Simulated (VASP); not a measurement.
# BN, surface energy: which settings are enough?

BN, slab, 16 atoms in the cell. PBE; PAW potentials N, B (PBE set). VASP 6.6.1.

Wanted: surface energy within 0.02 J/m²; top spacing change within 0.8 % of the bulk spacing; face levels within 0.05 eV.

Crystal: BN, F-43m; Vacuum (Å): 12; k-point spacing in the plane (1/Å): 0.35; Face: (1 1 0).

Face levels: vacuum level at each face, counted from the middle of the gap.

The series start from free planes on each face: 2; EDIFFG: -0.02; SCF threshold EDIFF (eV): 1e-6; ionic algorithm: IBRION 2; LREAL: .FALSE.; Cutoff ENCUT (eV): 525; atomic planes: 8. Each series keeps the choices made before it, and each single choice may use up half of a tolerance. Times cover all steps of a run.

## Free planes on each face

| Free planes on each face | Surface energy (J/m²) | Top spacing change (% of the bulk spacing) | Face levels, largest deviation (eV) | Time (s) |
|---|---|---|---|---|
| 1 | 2.852 | -10.06 | 0.072 | 161 |
| 2 | 2.786 | -12.07 | 0.004 | 194 |
| 3 | 2.782 | -12.15 | 0.002 | 221 |
| all (reference) | 2.781 | -12.14 | 0.000 | 236 |

## EDIFFG

| EDIFFG | Surface energy (J/m²) | Top spacing change (% of the bulk spacing) | Face levels, largest deviation (eV) | Time (s) |
|---|---|---|---|---|
| -0.1 | 2.786 | -11.97 | 0.003 | 172 |
| -0.05 | 2.786 | -11.97 | 0.003 | 183 |
| -0.02 | 2.786 | -12.07 | 0.004 | 194 |
| -0.01 | 2.786 | -12.03 | 0.001 | 201 |
| -0.005 (reference) | 2.786 | -12.01 | 0.000 | 216 |

## SCF threshold EDIFF (eV)

| SCF threshold EDIFF (eV) | Surface energy (J/m²) | Top spacing change (% of the bulk spacing) | Face levels, largest deviation (eV) | Time (s) |
|---|---|---|---|---|
| 0.0001 | 2.786 | -11.96 | 0.002 | 117 |
| 1e-5 | 2.786 | -12.00 | 0.001 | 140 |
| 1e-6 | 2.786 | -11.97 | 0.001 | 172 |
| 1e-7 (reference) | 2.786 | -11.97 | 0.000 | 237 |

## Ionic algorithm

| Ionic algorithm | Surface energy (J/m²) | Top spacing change (% of the bulk spacing) | Face levels, largest deviation (eV) | Time (s) |
|---|---|---|---|---|
| IBRION 2 | 2.786 | -11.96 | 0.000 | 117 |
| IBRION 1 | 2.788 | -11.84 | 0.018 | 93 |
| IBRION 1, MAXMIX 40 | 2.788 | -11.85 | 0.011 | 100 |
| IBRION 2, POTIM 0.2 | 2.786 | -11.93 | 0.003 | 117 |
| IBRION 3 | 2.786 | -12.18 | 0.008 | 154 |

## LREAL

| LREAL | Surface energy (J/m²) | Top spacing change (% of the bulk spacing) | Face levels, largest deviation (eV) | Time (s) |
|---|---|---|---|---|
| .FALSE. | 2.786 | -11.96 | 0.000 | 117 |
| Auto | 1.826 | -11.96 | 0.000 | 131 |

## Cutoff ENCUT (eV)

| Cutoff ENCUT (eV) | Surface energy (J/m²) | Top spacing change (% of the bulk spacing) | Face levels, largest deviation (eV) | Time (s) |
|---|---|---|---|---|
| 400 | 2.789 | -11.84 | 0.005 | 72 |
| 460 | 2.787 | -11.90 | 0.002 | 87 |
| 525 | 2.786 | -11.96 | 0.000 | 117 |
| 600 (reference) | 2.787 | -11.96 | 0.000 | 119 |

## Atomic planes

| Atomic planes | Surface energy (J/m²) | Top spacing change (% of the bulk spacing) | Face levels, largest deviation (eV) | Time (s) |
|---|---|---|---|---|
| 5 | 2.807 | -11.33 | 0.036 | 45 |
| 8 | 2.789 | -11.84 | 0.013 | 72 |
| 10 (reference) | 2.788 | -11.81 | 0.000 | 97 |

## Question

The rows run from the loosest to the tightest (no order: ionic algorithm, LREAL). For each series: choose the loosest value from which every tighter one stays within half of the tolerance; where there is no order, keep the first row unless others stay within half of the tolerance and take at least 30 % less time, and then take the fastest.

## Answer

- free planes on each face: 2
- EDIFFG: -0.1
- SCF threshold EDIFF (eV): 0.0001
- ionic algorithm: IBRION 2
- LREAL: .FALSE.
- Cutoff ENCUT (eV): 400
- atomic planes: 8

## All choices together

| Input | Surface energy (J/m²) | Top spacing change (% of the bulk spacing) | Face levels, largest deviation (eV) | Time (s) |
|---|---|---|---|---|
| chosen settings | 2.789 | -11.84 | 0.020 | 72 |
| reference settings throughout | 2.783 | -12.10 | 0.000 | 499 |

The tolerance is met.

Values of the reference run: Face levels: 5.413, 5.413 eV.

## The input

INCAR.step1:
```
ALGO = Normal
EDIFF = 1E-4
ENCUT = 400
GGA = PE
ISMEAR = 0
KPAR = 8
LASPH = True
LCHARG = False
LREAL = False
LWAVE = False
NELM = 120
PREC = Accurate
SIGMA = 0.05
```

INCAR.step3, as INCAR.step1 but for:
```
+ DIPOL = 0.5 0.5 0.5
+ EDIFFG = -0.1
+ IBRION = 2
+ IDIPOL = 3
+ ISIF = 2
+ LDIPOL = True
+ LVACPOTAV = True
+ LVHAR = True
+ NSW = 80
```

KPOINTS.step1:
```
Automatic mesh
0
Gamma
  8 5 41
  0 0 0
```

KPOINTS.step2:
```
Automatic mesh
0
Gamma
  8 5 1
  0 0 0
```

POSCAR.step1:
```
BN
1.0
    2.5629243589      0.0000000000      0.0000000000
    0.0000000000      3.6245223877      0.0000000000
    1.2814621795      1.8122611939      1.2814621795
N B
1 1
Direct
    0.5000000000      0.2500000000      0.0000000000
    0.0000000000      0.0000000000      0.0000000000
```

POSCAR.step2:
```
BN
1.0
    2.5629243589      0.0000000000      0.0000000000
    0.0000000000      3.6245223877      0.0000000000
    0.0000000000      0.0000000000     20.9702352548
N B
8 8
Direct
    0.7500000000      0.5000000000      0.2861198230
    0.2500000000      0.0000000000      0.3472284450
    0.7500000000      0.5000000000      0.4083370670
    0.2500000000      0.0000000000      0.4694456890
    0.7500000000      0.5000000000      0.5305543110
    0.2500000000      0.0000000000      0.5916629330
    0.7500000000      0.5000000000      0.6527715550
    0.2500000000      0.0000000000      0.7138801770
    0.2500000000      0.2500000000      0.2861198230
    0.7500000000      0.7500000000      0.3472284450
    0.2500000000      0.2500000000      0.4083370670
    0.7500000000      0.7500000000      0.4694456890
    0.2500000000      0.2500000000      0.5305543110
    0.7500000000      0.7500000000      0.5916629330
    0.2500000000      0.2500000000      0.6527715550
    0.7500000000      0.7500000000      0.7138801770
```

POSCAR.step3:
```
BN
1.0
    2.5629243589      0.0000000000      0.0000000000
    0.0000000000      3.6245223877      0.0000000000
    0.0000000000      0.0000000000     20.9702352548
N B
8 8
Selective dynamics
Direct
    0.7500000000      0.5000000000      0.2861198230  T T T
    0.2500000000      0.0000000000      0.3472284450  T T T
    0.7500000000      0.5000000000      0.4083370670  F F F
    0.2500000000      0.0000000000      0.4694456890  F F F
    0.7500000000      0.5000000000      0.5305543110  F F F
    0.2500000000      0.0000000000      0.5916629330  F F F
    0.7500000000      0.5000000000      0.6527715550  T T T
    0.2500000000      0.0000000000      0.7138801770  T T T
    0.2500000000      0.2500000000      0.2861198230  T T T
    0.7500000000      0.7500000000      0.3472284450  T T T
    0.2500000000      0.2500000000      0.4083370670  F F F
    0.7500000000      0.7500000000      0.4694456890  F F F
    0.2500000000      0.2500000000      0.5305543110  F F F
    0.7500000000      0.7500000000      0.5916629330  F F F
    0.2500000000      0.2500000000      0.6527715550  T T T
    0.7500000000      0.7500000000      0.7138801770  T T T
```

Commands (each step's output is kept before the next begins):
```
cat potpaw_PBE.64/N/POTCAR potpaw_PBE.64/B/POTCAR > POTCAR
cp INCAR.step1 INCAR
cp KPOINTS.step1 KPOINTS
cp POSCAR.step1 POSCAR
mpirun -np 8 vasp_std > vasp.out
rm WAVECAR CHG
cp KPOINTS.step2 KPOINTS
cp POSCAR.step2 POSCAR
mpirun -np 8 vasp_std > vasp.out
rm WAVECAR CHG
cp INCAR.step3 INCAR
cp POSCAR.step3 POSCAR
mpirun -np 8 vasp_std > vasp.out
```

Limits: The face is cut as in the bulk; no reconstruction is tried; with LREAL = Auto it is the small bulk cell that breaks, not the slab.

The chosen input took VASP 6.6.1 72 s on 8 cores (AMD EPYC 9R45 (Zen 5)), a shared host.

## An input that fails: ionic steps asked for in every step of the chain, without IBRION and POTIM

VASP's message: Fatal error! IBRION=0, but no entry for POTIM on file INCAR. MUST be specified!.

k-point spacing in the plane (1/Å): 0.35 becomes 0.9.

Changes against the starting input:
```
- ISMEAR = 0
+ ISMEAR = -5
+ NSW = 30
```
